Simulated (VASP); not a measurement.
# LiBH4 (I-43m) in VASP: a series of runs, part 2 of 2

VASP 6.6.1.

## (3) Relaxation of cell and atoms, PBE

This run uses another cell than the first one, of 14.43 Å³/atom, 0.948 times its volume.

The input, INCAR:

```
SYSTEM = LiBH4
PREC = Accurate
ENCUT = 600
EDIFF = 1E-6
ISMEAR = 0
SIGMA = 0.02
LREAL = Auto
LASPH = .True.
NELM = 100
ALGO = Normal
ISIF = 3
LWAVE = .False.
LCHARG = .False.
GGA = PE
IBRION = 2
NSW = 100
EDIFFG = -0.01
```

The input, KPOINTS:

```
regular mesh
0
Gamma
  4 4 4
  0 0 0
```

The input, POSCAR:

```
LiBH4
1.0
   -4.4240903729      4.4240903729      4.4240903729
    4.4240903729     -4.4240903729      4.4240903729
    4.4240903729      4.4240903729     -4.4240903729
Li B H
4 4 16
Direct
    0.2777037393      0.0000000000      0.0000000000
    0.7222962607      0.7222962607      0.7222962607
    0.0000000000      0.2777037393      0.0000000000
    0.0000000000      0.0000000000      0.2777037393
    0.0000000000      0.6652811168      0.0000000000
    0.3347188832      0.3347188832      0.3347188832
    0.6652811168      0.0000000000      0.0000000000
    0.0000000000      0.0000000000      0.6652811168
    0.1634388106      0.7598307273      0.0000000000
    0.4036080834      0.2401692727      0.2401692727
    0.5070145005      0.0000000000      0.0000000000
    0.1634388106      0.0000000000      0.7598307273
    0.8365611894      0.5963919166      0.8365611894
    0.4929854995      0.4929854995      0.4929854995
    0.5963919166      0.8365611894      0.8365611894
    0.8365611894      0.8365611894      0.5963919166
    0.0000000000      0.5070145005      0.0000000000
    0.2401692727      0.4036080834      0.2401692727
    0.7598307273      0.1634388106      0.0000000000
    0.0000000000      0.1634388106      0.7598307273
    0.0000000000      0.7598307273      0.1634388106
    0.2401692727      0.2401692727      0.4036080834
    0.7598307273      0.0000000000      0.1634388106
    0.0000000000      0.0000000000      0.5070145005
```

Potentials or basis: VASP PAW PBE potentials, release 64 (Li_sv, B, H).

Launch:

```sh
$ cat potpaw_PBE.64/Li_sv/POTCAR potpaw_PBE.64/B/POTCAR potpaw_PBE.64/H/POTCAR > POTCAR
$ mpirun -np 1 vasp_std > vasp.out
```

OUTCAR:

```text
SYSTEM = LiBH4
   PREC = Accurate
   ENCUT = 600
   EDIFF = 1E-6
   ISMEAR = 0
   LREAL = Auto
   LASPH = .True.
   NELM = 100
   ISIF = 3
   GGA = PE
   IBRION = 2
   NSW = 100
   EDIFFG = -0.01

 ion  position               nearest neighbor table
   1  0.278  0.000  0.000-
   2  0.722  0.722  0.722-
   3  0.000  0.278  0.000-
   4  0.000  0.000  0.278-
   5  0.000  0.665  0.000-  17 1.21  13 1.22   9 1.22  21 1.22
   6  0.335  0.335  0.335-  14 1.21  10 1.22  18 1.22  22 1.22
   7  0.665  0.000  0.000-  11 1.21  15 1.22  19 1.22  23 1.22
   8  0.000  0.000  0.665-  24 1.21  16 1.22  20 1.22  12 1.22
   9  0.163  0.760  0.000-   5 1.22
  10  0.404  0.240  0.240-   6 1.22
  11  0.507  0.000  0.000-   7 1.21
  12  0.163  0.000  0.760-   8 1.22
  13  0.837  0.596  0.837-   5 1.22
  14  0.493  0.493  0.493-   6 1.21
[... 8 lines left out ...]
  23  0.760  0.000  0.163-   7 1.22
  24  0.000  0.000  0.507-   8 1.21

  LATTYP: Found a body centered cubic cell.
 ALAT       =     8.8481807458

  Lattice vectors:

 A1 = (  -4.4240903729,   4.4240903729,   4.4240903729)
 A2 = (   4.4240903729,  -4.4240903729,   4.4240903729)
 A3 = (   4.4240903729,   4.4240903729,  -4.4240903729)

Analysis of symmetry for initial positions (statically):
=====================================================================
 Subroutine PRICEL returns:
 Original cell was already a primitive cell.

 Routine SETGRP: Setting up the symmetry group for a
 body centered cubic supercell.

 Subroutine GETGRP returns: Found 24 space group operations
 (whereof 24 operations were pure point group operations)
 out of a pool of 48 trial point group operations.

The static configuration has the point symmetry T_d .

Analysis of symmetry for dynamics (positions and initial velocities):
=====================================================================
 Subroutine PRICEL returns:
 Original cell was already a primitive cell.

 Routine SETGRP: Setting up the symmetry group for a
 body centered cubic supercell.

 Subroutine GETGRP returns: Found 24 space group operations
 (whereof 24 operations were pure point group operations)
 out of a pool of 48 trial point group operations.

The dynamic configuration has the point symmetry T_d .

 Subroutine INISYM returns: Found 24 space group operations
 (whereof 24 operations are pure point group operations),
 and found     1 'primitive' translations

----------------------------------------------------------------------------------------

                                     Primitive cell

  volume of cell :     346.3634

  direct lattice vectors                    reciprocal lattice vectors
    -4.424090373  4.424090373  4.424090373     0.000000000  0.113017583  0.113017583
     4.424090373 -4.424090373  4.424090373     0.113017583  0.000000000  0.113017583
     4.424090373  4.424090373 -4.424090373     0.113017583  0.113017583  0.000000000

[... 97 lines left out ...]
   ions per type =               4   4  16
   NGX,Y,Z   is equivalent  to a cutoff of  13.89, 13.89, 13.89 a.u.
   NGXF,Y,Z  is equivalent  to a cutoff of  27.77, 27.77, 27.77 a.u.
 SYSTEM =  LiBH4
   PREC   = accura    normal or accurate (medium, high low for compatibility)
   ISTART =      0    job   : 0-new  1-cont  2-samecut
   ICHARG =      2    charge: 1-file 2-atom 10-const
   ISPIN  =      1    spin polarized calculation?
   LNONCOLLINEAR =      F non collinear calculations
   LSORBIT =      F    spin-orbit coupling
   LASPH  =      T    aspherical Exc in radial PAW
   ENCUT  =  600.0 eV  44.10 Ry    6.64 a.u.  15.30 15.30 15.30*2*pi/ulx,y,z
   NELM   =    100;   NELMIN=  2; NELMDL= -5     # of ELM steps
   EDIFF  = 0.1E-05   stopping-criterion for ELM
   LREAL  =      T    real-space projection
   EDIFFG = -.1E-01   stopping-criterion for IOM
   NSW    =    100    number of steps for IOM
   IBRION =      2    ionic relax: 0-MD 1-quasi-New 2-CG
   NFREE  =      1    steps in history (QN), initial steepest desc. (CG)
   ISIF   =      3    stress and relaxation
   ISYM   =      2    0-nonsym 1-usesym 2-fastsym
   POTIM  = 0.5000    time-step for ionic-motion
   TEBEG  =    0.0;   TEEND  =   0.0 temperature during run
   PSTRESS=    0.0 pullay stress
   NELECT =      40.0000    total number of electrons
   NUPDOWN=      -1.0000    fix difference up-down
   EMIN   =  10.00;   EMAX   =-10.00  energy-range for DOS
   EFERMI =   0.00;   METHOD = LEGACY
   ISMEAR =     0;   SIGMA  =   0.02  broadening in eV -4-tet -1-fermi 0-gaus
   EFERMI_NEDOS =   21; number of points for ismear=-14 and -15
   IALGO  =     38    algorithm
   IMIX   =      4    mixing-type and parameters
     AMIX     =   0.40;   BMIX     =  1.00
     AMIX_MAG =   1.60;   BMIX_MAG =  1.00
  volume/ion in A,a.u.               =      14.43        97.39
  Fermi-wavevector in a.u.,A,eV,Ry     =   0.797231  1.506548  8.647554  0.635577
  Thomas-Fermi vector in A             =   1.903908
   LORBIT       =      0    0 simple, 1 ext, 2 COOP (PROOUT), +10 PAW based schemes
   GGA     = PE    functional components
   LHFCALC =     F    Hartree Fock is set to
   AEXX    =    0.0000 exact exchange contribution
   IVDW    =     0    specifies the selected vdW correction
   LEPSILON=     F    determine dielectric tensor
   LRPA    =     F    only Hartree local field effects (RPA)
 conjugate gradient relaxation of ions
 non-spin polarized calculation
 Gauss-broadening in eV      SIGMA  =   0.02
  energy-cutoff  :      600.00
  volume of cell :      346.36
 maximum number of plane-waves:     11594
 NGX is ok and might be reduce to    64
   NGX = 31   NGY = 31   NGZ = 31

--------------------------------------- Ionic step        1  -------------------------------------------

 number of electron      39.9999996 magnetization

 Free energy of the ion-electron system (eV)
  ---------------------------------------------------
  ext. energy  EPLUGINS =         0.00000000
  ---------------------------------------------------
  free energy    TOTEN  =       -94.90889969 eV

  energy without entropy =      -94.90889969  energy(sigma->0) =      -94.90889969

------------------------ aborting loop because EDIFF is reached ----------------------------------------

  FORCE on cell =-STRESS in cart. coord.  units (eV):
  Direction    XX          YY          ZZ          XY          YZ          ZX
  --------------------------------------------------------------------------------------
  -------------------------------------------------------------------------------------
  Total        0.7325855      0.7325855      0.7325855      0.0000000      0.0000000      0.0000000
  in kB        3.3887297      3.3887297      3.3887297      0.0000000      0.0000000      0.0000000
  external PRESSURE =       3.3887297 kB  Pullay stress =       0.0000000 kB
[... 155 lines left out ...]
  FREE ENERGIE OF THE ION-ELECTRON SYSTEM (eV)
  ---------------------------------------------------
  free  energy   TOTEN  =       -94.9199841725 eV

  energy  without entropy=      -94.9199841725  energy(sigma->0) =      -94.91998417

[... ionic steps 4 to 16 ...]

--------------------------------------- Ionic step       17  -------------------------------------------

 number of electron      40.0000025 magnetization

------------------------ aborting loop because EDIFF is reached ----------------------------------------
[... 111 lines left out ...]
--------------------------------------- Ionic step       19  -------------------------------------------

 number of electron      40.0000025 magnetization

 Free energy of the ion-electron system (eV)
  ---------------------------------------------------
  ext. energy  EPLUGINS =         0.00000000
  ---------------------------------------------------
  free energy    TOTEN  =       -94.92770907 eV

  energy without entropy =      -94.92770907  energy(sigma->0) =      -94.92770907

 E-fermi :  -5.3335     XC(G=0):  -5.2910

 val. band max:       -5.4603145567   @ k =   0.0000   0.0000   0.0000
 cond. band min:       0.8255384153   @ k =   0.5000   0.5000   0.5000
 fundamental gap:      6.2858529720
 Fermi energy:        -5.3334864131

 k-point     1 :       0.0000    0.0000    0.0000
  band No.  band energies     occupation
      1     -48.4782      2.00000
      2     -48.4772      2.00000
      3     -48.4772      2.00000
      4     -48.4772      2.00000
      5     -11.1808      2.00000
      6     -10.7561      2.00000
[... 269 lines left out ...]
     31       3.5658      0.00000
     32       3.5658      0.00000
 [bands above 32 left out]

------------------------ aborting loop because EDIFF is reached ----------------------------------------

  FORCE on cell =-STRESS in cart. coord.  units (eV):
  Direction    XX          YY          ZZ          XY          YZ          ZX
  --------------------------------------------------------------------------------------
  -------------------------------------------------------------------------------------
  Total        0.0084505      0.0084505      0.0084505      0.0000000      0.0000000      0.0000000
  in kB        0.0373934      0.0373934      0.0373934      0.0000000      0.0000000      0.0000000
  external PRESSURE =       0.0373934 kB  Pullay stress =       0.0000000 kB
[... 39 lines left out ...]
  FREE ENERGIE OF THE ION-ELECTRON SYSTEM (eV)
  ---------------------------------------------------
  free  energy   TOTEN  =       -94.9277090654 eV

  energy  without entropy=      -94.9277090654  energy(sigma->0) =      -94.92770907

 reached required accuracy - stopping structural energy minimisation
```

Run time: 20 min. Hardware: 1 thread of Intel Xeon 6975P-C (Granite Rapids), shared host; peak memory 0.66 GiB.

Results:

* Free energy: -94.9277 eV
* Relaxed volume: 15.09 Å³/atom
* Relaxed cell: a = 7.777 Å, b = 7.777 Å, c = 7.777 Å, α = 109.47°, β = 109.47°, γ = 109.47°
* Space group after relaxing (to 0.05 Å): I-43m (No. 217)
* Energy gained by relaxing: 0.8 meV/atom
* Ionic steps: 19
* Pressure after relaxing: 0.0 GPa
* Largest force after relaxing: 0.010 eV/Å
* Band gap on the k mesh: 6.29 eV, indirect (least direct gap 6.46 eV)

Forces in eV/Å, atoms in the order of the input:
```
Li  -0.003  0.003  0.003
Li  -0.003 -0.003 -0.003
Li   0.003 -0.003  0.003
Li   0.003  0.003 -0.003
B   -0.006  0.006 -0.006
B    0.006  0.006  0.006
B    0.006 -0.006 -0.006
B   -0.006 -0.006  0.006
H    0.002 -0.002  0.000
H    0.000 -0.002 -0.002
H    0.002 -0.002 -0.002
H    0.002  0.000 -0.002
H    0.002  0.000  0.002
H    0.002  0.002  0.002
H    0.000  0.002  0.002
H    0.002  0.002  0.000
H   -0.002  0.002 -0.002
H   -0.002  0.000 -0.002
H   -0.002  0.002  0.000
H    0.000  0.002 -0.002
H    0.000 -0.002  0.002
H   -0.002 -0.002  0.000
H   -0.002  0.000  0.002
H   -0.002 -0.002  0.002
```

The path:
```csv
step,energy change (eV),largest force (eV/Å),pressure (GPa),volume (Å³)
1,0.0000,0.0368,0.34,346.36
2,-0.0038,0.0292,0.28,347.90
3,-0.0111,0.0398,0.12,352.52
4,-0.0086,0.0943,-0.17,361.89
5,-0.0128,0.0619,0.01,356.17
6,-0.0118,0.1828,0.02,357.60
7,-0.0135,0.0344,0.01,356.73
8,-0.0148,0.0313,0.00,357.60
9,-0.0152,0.0371,0.00,358.39
10,-0.0161,0.0267,0.02,358.82
11,-0.0176,0.0410,0.09,360.11
12,-0.0181,0.0243,0.05,360.49
13,-0.0185,0.0136,-0.02,361.29
14,-0.0186,0.0110,-0.02,361.42
15,-0.0187,0.0289,-0.02,361.79
16,-0.0187,0.0264,-0.01,361.86
17,-0.0188,0.0168,0.00,362.06
18,-0.0188,0.0161,0.01,362.07
19,-0.0188,0.0099,0.00,362.07
```

Final structure:
```
Li B H
1.0
    -4.48999    4.48999    4.48999
     4.48999   -4.48999    4.48999
     4.48999    4.48999   -4.48999
Li B H
4 4 16
Direct
  0.28043 0.00000 0.00000
  0.71957 0.71957 0.71957
  0.00000 0.28043 0.00000
  0.00000 0.00000 0.28043
  0.00000 0.66739 0.00000
  0.33261 0.33261 0.33261
  0.66739 0.00000 0.00000
  0.00000 0.00000 0.66739
  0.16077 0.76163 0.00000
  0.39914 0.23837 0.23837
  0.51101 0.00000 0.00000
  0.16077 0.00000 0.76163
  0.83923 0.60086 0.83923
  0.48899 0.48899 0.48899
  0.60086 0.83923 0.83923
  0.83923 0.83923 0.60086
  0.00000 0.51101 0.00000
  0.23837 0.39914 0.23837
  0.76163 0.16077 0.00000
  0.00000 0.16077 0.76163
  0.00000 0.76163 0.16077
  0.23837 0.23837 0.39914
  0.76163 0.00000 0.16077
  0.00000 0.00000 0.51101
```

Levels at points of the mesh, in eV from the valence-band top:
```tsv
k point	band 16	band 17	band 18	band 19	band 20	band 21	band 22	band 23	band 24	band 25
(0.00, 0.00, 0.00)	-0.59	-0.53	0.00	0.00	0.00	6.56	7.35	8.06	8.06	8.06
(0.50, 0.00, 0.00)	-0.46	-0.41	-0.19	-0.18	-0.05	6.68	7.16	7.44	7.72	8.58
(0.50, 0.50, 0.50)	-0.34	-0.34	-0.18	-0.18	-0.18	6.29	7.92	7.92	8.05	8.05
```

Caveat: the cutoff is under 1.25 times the usual one of these potentials, so pressure, stress and relaxed cells hold a basis-set (Pulay) error. A k mesh can miss the band edges.
